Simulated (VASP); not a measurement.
# A VASP study of SiNi2 (r2SCAN + rVV10): structure first, properties next, part 5 of 7

Aim: relax SiNi2 with r2SCAN + rVV10, compute its properties on that cell and hold them against experiment. The start is a cell from a database of measured crystal structures.

VASP 6.6.1; r2SCAN with rVV10, spin-polarised from a ferromagnetic start; plane waves and PAW (Si, Ni).

So far. Step 3 (Second relaxation): It ends with a largest force of 0.009 eV/Å and a pressure of 0.02 GPa. The volume moved by only 0.08 %, so the volume is settled. Step 4 (Single point with fields (r2SCAN + rVV10)): In this run the pressure is 0.03 GPa, small enough to go on. The relaxed cell has a, b, c = 4.912, 3.694, 6.990 Å (conventional setting).

### Step 5. Band structure (r2SCAN + rVV10)

Levels along the symmetry lines show where the bands peak and cross; KPOINTS_OPT computes them in the converged potential.

Contents of INCAR:

```
SYSTEM = SiNi2
PREC = Accurate
ENCUT = 400
EDIFF = 1E-06
NELM = 100
ISMEAR = 1
SIGMA = 0.2
LREAL = .FALSE.
ALGO = Normal
METAGGA = R2SCAN
LUSE_VDW = .TRUE.
IVDW_NL = 2
BPARAM = 11.95
CPARAM = 0.0093
LASPH = .TRUE.
NBANDS = 87
ISPIN = 2
MAGMOM = 0 0 0 0 1 1 1 1 1 1 1 1
LMAXMIX = 4
LORBIT = 11
LWAVE = .FALSE.
LCHARG = .FALSE.
KPAR = 8
```

Contents of POSCAR:

```
SiNi2
1.0
    4.9120834698      0.0000000000      0.0000000000
    0.0000000000      3.6939066691      0.0000000000
    0.0000000000      0.0000000000      6.9899679846
Si Ni
4 8
Direct
    0.2910503809      0.7500000000      0.6138758221
    0.7089496191      0.2500000000      0.3861241779
    0.2089496191      0.2500000000      0.1138758221
    0.7910503809      0.7500000000      0.8861241779
    0.9570285918      0.7500000000      0.2067874570
    0.0429714082      0.2500000000      0.7932125430
    0.5429714082      0.2500000000      0.7067874570
    0.4570285918      0.7500000000      0.2932125430
    0.8290966976      0.7500000000      0.5600669831
    0.1709033024      0.2500000000      0.4399330169
    0.6709033024      0.2500000000      0.0600669831
    0.3290966976      0.7500000000      0.9399330169
```

Contents of KPOINTS:

```
Automatic mesh
0
Gamma
6 7 4
0 0 0
```

Contents of KPOINTS_OPT:

```
Line mode
12
Line-mode
Reciprocal
  0.00000000   0.00000000   0.00000000 GAMMA
  0.00000000  -0.50000000   0.00000000 X

  0.00000000  -0.50000000   0.00000000 X
 -0.50000000  -0.50000000   0.00000000 S

 -0.50000000  -0.50000000   0.00000000 S
 -0.50000000   0.00000000   0.00000000 Y

 -0.50000000   0.00000000   0.00000000 Y
  0.00000000   0.00000000   0.00000000 GAMMA

  0.00000000   0.00000000   0.00000000 GAMMA
  0.00000000   0.00000000  -0.50000000 Z

  0.00000000   0.00000000  -0.50000000 Z
  0.00000000  -0.50000000  -0.50000000 U

  0.00000000  -0.50000000  -0.50000000 U
 -0.50000000  -0.50000000  -0.50000000 R

 -0.50000000  -0.50000000  -0.50000000 R
 -0.50000000   0.00000000  -0.50000000 T

 -0.50000000   0.00000000  -0.50000000 T
  0.00000000   0.00000000  -0.50000000 Z

 -0.50000000   0.00000000   0.00000000 Y
 -0.50000000   0.00000000  -0.50000000 T

  0.00000000  -0.50000000  -0.50000000 U
  0.00000000  -0.50000000   0.00000000 X

 -0.50000000  -0.50000000   0.00000000 S
 -0.50000000  -0.50000000  -0.50000000 R
```

PAW data sets: Si and Ni (PBE family, release 64).

The run is started by

```console
> mpirun -np 8 vasp_std
```

Output:

```text
[... set-up lines as in an earlier step ...]
 entering main loop
       N       E                     dE             d eps       ncg     rms          rms(c)
Total rVV10 correction in eV:      2.1700482   111.2120476
Total rVV10 correction in eV:      2.1700482   111.2120476
Total rVV10 correction in eV:      2.1700482   111.2120476
Total rVV10 correction in eV:      2.1700482   111.2120476
Total rVV10 correction in eV:      2.1700482   111.2120476
Total rVV10 correction in eV:      2.1700482   111.2120476
Total rVV10 correction in eV:      2.1700482   111.2120476
Total rVV10 correction in eV:      2.1700482   111.2120476
DAV:   1     0.634764971302E+03    0.63476E+03   -0.31499E+04 16704   0.124E+03
DAV:   2    -0.596440385696E+02   -0.69441E+03   -0.62787E+03 16704   0.304E+02
DAV:   3    -0.151986040651E+03   -0.92342E+02   -0.81478E+02 17560   0.122E+02
DAV:   4    -0.155676750365E+03   -0.36907E+01   -0.36538E+01 18993   0.272E+01
DAV:   5    -0.155751120646E+03   -0.74370E-01   -0.74342E-01 21268   0.307E+00    0.372E+01
Total rVV10 correction in eV:      1.9853537   111.2120335
Total rVV10 correction in eV:      1.9853537   111.2120335
Total rVV10 correction in eV:      1.9853537   111.2120335
Total rVV10 correction in eV:      1.9853537   111.2120335
Total rVV10 correction in eV:      1.9853537   111.2120335
Total rVV10 correction in eV:      1.9853537   111.2120335
Total rVV10 correction in eV:      1.9853537   111.2120335
Total rVV10 correction in eV:      1.9853537   111.2120335
DAV:   6    -0.147953381692E+03    0.77977E+01   -0.82739E+01 20033   0.102E+02    0.344E+01
Total rVV10 correction in eV:      2.0646352   111.2120303
Total rVV10 correction in eV:      2.0646352   111.2120303
Total rVV10 correction in eV:      2.0646352   111.2120303
Total rVV10 correction in eV:      2.0646352   111.2120303
Total rVV10 correction in eV:      2.0646352   111.2120303
Total rVV10 correction in eV:      2.0646352   111.2120303
Total rVV10 correction in eV:      2.0646352   111.2120303
Total rVV10 correction in eV:      2.0646352   111.2120303
DAV:   7    -0.134613862123E+03    0.13340E+02   -0.24616E+01 20089   0.606E+01    0.945E+00
Total rVV10 correction in eV:      2.0574689   111.2120318
Total rVV10 correction in eV:      2.0574689   111.2120318
Total rVV10 correction in eV:      2.0574689   111.2120318
Total rVV10 correction in eV:      2.0574689   111.2120318
Total rVV10 correction in eV:      2.0574689   111.2120318
Total rVV10 correction in eV:      2.0574689   111.2120318
Total rVV10 correction in eV:      2.0574689   111.2120318
Total rVV10 correction in eV:      2.0574689   111.2120318
DAV:   8    -0.136569536529E+03   -0.19557E+01   -0.43673E+00 21873   0.419E+01    0.146E+01
Total rVV10 correction in eV:      2.0519881   111.2120323
Total rVV10 correction in eV:      2.0519881   111.2120323
Total rVV10 correction in eV:      2.0519881   111.2120323
Total rVV10 correction in eV:      2.0519881   111.2120323
Total rVV10 correction in eV:      2.0519881   111.2120323
Total rVV10 correction in eV:      2.0519881   111.2120323
Total rVV10 correction in eV:      2.0519881   111.2120323
Total rVV10 correction in eV:      2.0519881   111.2120323
DAV:   9    -0.135075027879E+03    0.14945E+01   -0.16167E+00 21102   0.352E+01    0.381E+00
Total rVV10 correction in eV:      2.0413726   111.2120320
Total rVV10 correction in eV:      2.0413726   111.2120320
Total rVV10 correction in eV:      2.0413726   111.2120320
Total rVV10 correction in eV:      2.0413726   111.2120320
Total rVV10 correction in eV:      2.0413726   111.2120320
Total rVV10 correction in eV:      2.0413726   111.2120320
Total rVV10 correction in eV:      2.0413726   111.2120320
Total rVV10 correction in eV:      2.0413726   111.2120320
DAV:  10    -0.135022821602E+03    0.52206E-01   -0.36874E-01 24015   0.608E+00    0.134E+00
Total rVV10 correction in eV:      2.0393056   111.2120320
Total rVV10 correction in eV:      2.0393056   111.2120320
Total rVV10 correction in eV:      2.0393056   111.2120320
Total rVV10 correction in eV:      2.0393056   111.2120320
Total rVV10 correction in eV:      2.0393056   111.2120320
Total rVV10 correction in eV:      2.0393056   111.2120320
Total rVV10 correction in eV:      2.0393056   111.2120320
Total rVV10 correction in eV:      2.0393056   111.2120320
DAV:  11    -0.135032529367E+03   -0.97078E-02   -0.11825E-01 20128   0.212E+00    0.429E-01
Total rVV10 correction in eV:      2.0387861   111.2120320
Total rVV10 correction in eV:      2.0387861   111.2120320
Total rVV10 correction in eV:      2.0387861   111.2120320
Total rVV10 correction in eV:      2.0387861   111.2120320
Total rVV10 correction in eV:      2.0387861   111.2120320
Total rVV10 correction in eV:      2.0387861   111.2120320
Total rVV10 correction in eV:      2.0387861   111.2120320
Total rVV10 correction in eV:      2.0387861   111.2120320
DAV:  12    -0.135033690411E+03   -0.11610E-02   -0.56850E-03 20399   0.387E-01    0.275E-01
Total rVV10 correction in eV:      2.0384700   111.2120320
Total rVV10 correction in eV:      2.0384700   111.2120320
Total rVV10 correction in eV:      2.0384700   111.2120320
Total rVV10 correction in eV:      2.0384700   111.2120320
Total rVV10 correction in eV:      2.0384700   111.2120320
Total rVV10 correction in eV:      2.0384700   111.2120320
Total rVV10 correction in eV:      2.0384700   111.2120320
Total rVV10 correction in eV:      2.0384700   111.2120320
DAV:  13    -0.135033961474E+03   -0.27106E-03   -0.64224E-04 20354   0.132E-01    0.150E-01
Total rVV10 correction in eV:      2.0383667   111.2120320
Total rVV10 correction in eV:      2.0383667   111.2120320
Total rVV10 correction in eV:      2.0383667   111.2120320
Total rVV10 correction in eV:      2.0383667   111.2120320
Total rVV10 correction in eV:      2.0383667   111.2120320
Total rVV10 correction in eV:      2.0383667   111.2120320
Total rVV10 correction in eV:      2.0383667   111.2120320
Total rVV10 correction in eV:      2.0383667   111.2120320
DAV:  14    -0.135034171789E+03   -0.21031E-03   -0.13698E-04 21399   0.650E-02    0.758E-02
Total rVV10 correction in eV:      2.0385423   111.2120320
Total rVV10 correction in eV:      2.0385423   111.2120320
Total rVV10 correction in eV:      2.0385423   111.2120320
Total rVV10 correction in eV:      2.0385423   111.2120320
Total rVV10 correction in eV:      2.0385423   111.2120320
Total rVV10 correction in eV:      2.0385423   111.2120320
Total rVV10 correction in eV:      2.0385423   111.2120320
Total rVV10 correction in eV:      2.0385423   111.2120320
DAV:  15    -0.135034181018E+03   -0.92296E-05   -0.30054E-05 21149   0.366E-02    0.295E-02
Total rVV10 correction in eV:      2.0385574   111.2120320
Total rVV10 correction in eV:      2.0385574   111.2120320
Total rVV10 correction in eV:      2.0385574   111.2120320
Total rVV10 correction in eV:      2.0385574   111.2120320
Total rVV10 correction in eV:      2.0385574   111.2120320
Total rVV10 correction in eV:      2.0385574   111.2120320
Total rVV10 correction in eV:      2.0385574   111.2120320
Total rVV10 correction in eV:      2.0385574   111.2120320
DAV:  16    -0.135034185634E+03   -0.46154E-05   -0.90499E-06 18194   0.203E-02    0.116E-02
Total rVV10 correction in eV:      2.0385464   111.2120320
Total rVV10 correction in eV:      2.0385464   111.2120320
Total rVV10 correction in eV:      2.0385464   111.2120320
Total rVV10 correction in eV:      2.0385464   111.2120320
Total rVV10 correction in eV:      2.0385464   111.2120320
Total rVV10 correction in eV:      2.0385464   111.2120320
Total rVV10 correction in eV:      2.0385464   111.2120320
Total rVV10 correction in eV:      2.0385464   111.2120320
DAV:  17    -0.135034189441E+03   -0.38078E-05   -0.18014E-06 14296   0.763E-03    0.405E-03
Total rVV10 correction in eV:      2.0385416   111.2120320
Total rVV10 correction in eV:      2.0385416   111.2120320
Total rVV10 correction in eV:      2.0385416   111.2120320
Total rVV10 correction in eV:      2.0385416   111.2120320
Total rVV10 correction in eV:      2.0385416   111.2120320
Total rVV10 correction in eV:      2.0385416   111.2120320
Total rVV10 correction in eV:      2.0385416   111.2120320
Total rVV10 correction in eV:      2.0385416   111.2120320
DAV:  18    -0.135034190509E+03   -0.10676E-05   -0.62582E-07 10220   0.366E-03    0.144E-03
Total rVV10 correction in eV:      2.0385421   111.2120320
Total rVV10 correction in eV:      2.0385421   111.2120320
Total rVV10 correction in eV:      2.0385421   111.2120320
Total rVV10 correction in eV:      2.0385421   111.2120320
Total rVV10 correction in eV:      2.0385421   111.2120320
Total rVV10 correction in eV:      2.0385421   111.2120320
Total rVV10 correction in eV:      2.0385421   111.2120320
Total rVV10 correction in eV:      2.0385421   111.2120320
DAV:  19    -0.135034190761E+03   -0.25181E-06   -0.83767E-08 10053   0.142E-03
Total rVV10 correction in eV:      2.0385370   111.2120320
Total rVV10 correction in eV:      2.0385370   111.2120320
Total rVV10 correction in eV:      2.0385370   111.2120320
Total rVV10 correction in eV:      2.0385370   111.2120320
Total rVV10 correction in eV:      2.0385370   111.2120320
Total rVV10 correction in eV:      2.0385370   111.2120320
Total rVV10 correction in eV:      2.0385370   111.2120320
Total rVV10 correction in eV:      2.0385370   111.2120320
Total rVV10 correction in eV:      2.0385410   111.2120320
Total rVV10 correction in eV:      2.0385410   111.2120320
Total rVV10 correction in eV:      2.0385410   111.2120320
Total rVV10 correction in eV:      2.0385410   111.2120320
Total rVV10 correction in eV:      2.0385410   111.2120320
Total rVV10 correction in eV:      2.0385410   111.2120320
Total rVV10 correction in eV:      2.0385410   111.2120320
Total rVV10 correction in eV:      2.0385410   111.2120320
   1 F= -.13503419E+03 E0= -.13502968E+03  d E =-.135263E-01  mag=    -0.0001
 Start KPOINTS_OPT (optional k-point list driver)
k-point batch [1-48\144]
       N       E                     dE             ncg
DAV:   1     0.733983827988E+05   -0.10278E+05    16711
DAV:   2     0.406241183575E+05   -0.32774E+05    16704
DAV:   3     0.361981034184E+05   -0.44260E+04    17756
DAV:   4     0.360286879044E+05   -0.16942E+03    18917
DAV:   5     0.360249687482E+05   -0.37192E+01    23854
DAV:   6     0.360249227099E+05   -0.46038E-01    23588
DAV:   7     0.360249218390E+05   -0.87088E-03    23956
DAV:   8     0.360249218295E+05   -0.95364E-05    17053
DAV:   9     0.360249218286E+05   -0.92302E-06    12620
[...]
k-point batch [97-144\144]
       N       E                     dE             ncg
DAV:   1     0.733420206971E+05   -0.26807E+05    16704
DAV:   2     0.406411717140E+05   -0.32701E+05    16704
DAV:   3     0.362518086731E+05   -0.43894E+04    17718
DAV:   4     0.360852094937E+05   -0.16660E+03    19134
DAV:   5     0.360815165458E+05   -0.36929E+01    24355
DAV:   6     0.360814755425E+05   -0.41003E-01    23141
DAV:   7     0.360814746365E+05   -0.90595E-03    24451
DAV:   8     0.360814746276E+05   -0.89060E-05    16779
DAV:   9     0.360814746267E+05   -0.90047E-06    12603
```

Wall time 7.6 min (8 MPI ranks of Intel Xeon Platinum 8488C (Sapphire Rapids), shared host); peak memory 8 GiB.

OUTCAR, selected parts (step 5):

```text
   k-points           NKPTS =     48   k-points in BZ     NKDIM =     48   number of bands    NBANDS=     87

   NELECT =      96.0000    total number of electrons

 E-fermi :  11.4883

 k-point     3 :       0.3333    0.0000    0.0000
  band No.  band energies     occupation
    ...
     42      10.0908      1.00000
     43      10.2089      1.00000
     44      10.4004      1.00000
     45      10.4845      1.00000
     46      10.5183      1.00000
     47      11.7101     -0.03307
     48      12.6855     -0.00000
     49      13.9120     -0.00000
     50      13.9539     -0.00000
     51      14.0100     -0.00000
    ...

 k-point     4 :       0.5000    0.0000    0.0000
  band No.  band energies     occupation
    ...
     42      10.1199      1.00000
     43      10.3267      1.00000
     44      10.3267      1.00000
     45      10.4998      1.00000
     46      10.4998      1.00000
     47      12.7721     -0.00000
     48      12.7721     -0.00000
     49      13.7486     -0.00000
     50      13.7486     -0.00000
     51      14.4626     -0.00000
    ...

  Total        0.0129912      0.0210199      0.0128768     -0.0000000      0.0000000      0.0000000
  in kB        0.1641094      0.2655299      0.1626639     -0.0000000      0.0000000      0.0000000
  external PRESSURE =       0.1974344 kB  Pullay stress =       0.0000000 kB

 POSITION                                       TOTAL-FORCE (eV/Angst)
 -----------------------------------------------------------------------------------
      1.42966      2.77043      4.29097        -0.000474     -0.000000     -0.001052
      3.48242      0.92348      2.69900         0.000474     -0.000000      0.001052
      1.02638      0.92348      0.79599         0.000474     -0.000000     -0.001052
      3.88571      2.77043      6.19398        -0.000474     -0.000000      0.001052
      4.70100      2.77043      1.44544         0.007264     -0.000000      0.004824
      0.21108      0.92348      5.54453        -0.007264      0.000000     -0.004824
      2.66712      0.92348      4.94042        -0.007264      0.000000      0.004824
      2.24496      2.77043      2.04955         0.007264     -0.000000     -0.004824
      4.07259      2.77043      3.91485        -0.004706     -0.000000      0.001185
      0.83949      0.92348      3.07512         0.004706      0.000000     -0.001185
      3.29553      0.92348      0.41987         0.004706     -0.000000      0.001185
      1.61655      2.77043      6.57010        -0.004706      0.000000     -0.001185
 -----------------------------------------------------------------------------------
    total drift:                                0.000000     -0.000000     -0.000000

  FREE ENERGIE OF THE ION-ELECTRON SYSTEM (eV)
  ---------------------------------------------------
  free  energy   TOTEN  =      -135.0341907608 eV

  energy  without entropy=     -135.0206644545  energy(sigma->0) =     -135.02968199

 magnetization (x)
# of ion       s       p       d       tot
------------------------------------------
    1        0.000   0.000   0.000   0.000
    2        0.000   0.000   0.000   0.000
    3        0.000   0.000   0.000   0.000
    4        0.000   0.000   0.000   0.000
    5       -0.000  -0.000  -0.000  -0.000
    6       -0.000  -0.000  -0.000  -0.000
    7       -0.000  -0.000  -0.000  -0.000
    8       -0.000  -0.000  -0.000  -0.000
    9        0.000  -0.000  -0.000  -0.000
   10        0.000  -0.000  -0.000  -0.000
   11        0.000  -0.000  -0.000  -0.000
   12        0.000  -0.000  -0.000  -0.000
--------------------------------------------------
tot          0.000   0.000  -0.000  -0.000

[... 14 parts as in an earlier step ...]

[... 6 further parts left out ...]
```

This step gave:

```yaml
bands: 87
pressure: 0.01974 GPa
```

Both spin channels agree. Electronic bands along the path, in eV, zero at the Fermi level; # counts the bands kept:

```
          point    #43    #44    #45    #46    #47    #48   #49   #50
              Γ  -1.01  -0.98  -0.65  -0.18   0.84   0.96  1.96  2.46
0.55 of the way  -1.04  -0.76  -0.57  -0.33   0.17   0.32  0.96  1.26
              X  -1.02  -1.02  -0.98  -0.98   0.82   0.82  1.42  1.42
0.55 of the way  -0.98  -0.98  -0.90  -0.90   0.33   0.33  0.44  0.44
              S  -0.81  -0.81  -0.81  -0.81   0.02   0.02  0.02  0.02
0.45 of the way  -1.00  -1.00  -0.37  -0.37   0.65   0.65  1.05  1.05
              Y  -0.99  -0.99   1.28   1.28   2.26   2.26  2.97  2.97
0.55 of the way  -0.97  -0.89  -0.33   0.45   1.86   1.92  2.29  2.48
              Γ  -1.01  -0.98  -0.65  -0.18   0.84   0.96  1.96  2.46
0.55 of the way  -1.04  -0.84  -0.57  -0.29   0.11   1.18  1.30  1.36
              Z  -1.12  -1.12  -0.41  -0.41   0.21   0.21  1.49  1.49
0.55 of the way  -0.77  -0.77  -0.62  -0.62  -0.37  -0.37  1.89  1.89
              U  -0.97  -0.97  -0.45  -0.45  -0.37  -0.37  1.44  1.44
0.55 of the way  -0.99  -0.99  -0.58  -0.58  -0.30  -0.30  1.60  1.60
              R  -0.75  -0.75  -0.75  -0.75   0.51   0.51  0.51  0.51
0.45 of the way  -0.49  -0.49  -0.25  -0.25   0.10   0.10  0.61  0.61
              T  -0.59  -0.59   0.31   0.31   1.98   1.98  1.98  1.98
0.45 of the way  -0.77  -0.77   0.24   0.24   0.75   0.75  1.46  1.46
              Z  -1.12  -1.12  -0.41  -0.41   0.21   0.21  1.49  1.49
      jump to Y  -0.99  -0.99   1.28   1.28   2.26   2.26  2.97  2.97
0.45 of the way  -0.99  -0.99   1.32   1.32   1.42   1.42  2.81  2.81
              T  -0.59  -0.59   0.31   0.31   1.98   1.98  1.98  1.98
      jump to U  -0.97  -0.97  -0.45  -0.45  -0.37  -0.37  1.44  1.44
0.55 of the way  -1.08  -1.08  -0.78  -0.78   0.31   0.31  1.54  1.54
              X  -1.02  -1.02  -0.98  -0.98   0.82   0.82  1.42  1.42
      jump to S  -0.81  -0.81  -0.81  -0.81   0.02   0.02  0.02  0.02
```

Of the projections kept (Si, Ni), the largest for each band there; the rest of the weight can lie on other orbitals:

```
point      #43      #44      #45      #46      #47      #48      #49      #50
    Γ  Ni 1.00  Ni 1.00  Ni 0.97  Ni 0.96  Ni 0.84  Ni 0.88  Ni 0.87  Ni 0.82
    X  Ni 0.99  Ni 0.99  Ni 1.00  Ni 1.00  Ni 0.88  Ni 0.88  Ni 0.83  Ni 0.83
    S  Ni 0.98  Ni 0.98  Ni 0.98  Ni 0.98  Ni 0.94  Ni 0.94  Ni 0.94  Ni 0.94
    Y  Ni 1.00  Ni 1.00  Ni 0.86  Ni 0.86  Ni 0.66  Ni 0.66  Ni 0.73  Ni 0.73
    Γ  Ni 1.00  Ni 1.00  Ni 0.97  Ni 0.96  Ni 0.84  Ni 0.88  Ni 0.87  Ni 0.82
    Z  Ni 0.97  Ni 0.97  Ni 0.96  Ni 0.96  Ni 0.90  Ni 0.90  Ni 0.79  Ni 0.79
```

There is no gap at this level.

Of the bands kept, 4 cross the Fermi level on this path.

(Continued in part 6 of 7.)

[Lines on the potential files, build, host, timing and source positions are cut from VASP's logs without a mark.]

[Logs are printed without paths, hosts, clocks, repeated set-up lines and the standing remarks that a program may print on its own settings, such as how far it seeks lower states.]

[Hosts, paths, dates, database ids (printed as entryN), source tags and the programs' standing remarks are cut or masked in the printed files.]

[A measured line is paired with the nearest computed mode of its activity, which favours agreement.]

[In band tables of VASP the shares of atoms and orbitals are scaled to a sum of 1 inside the atoms' spheres.]
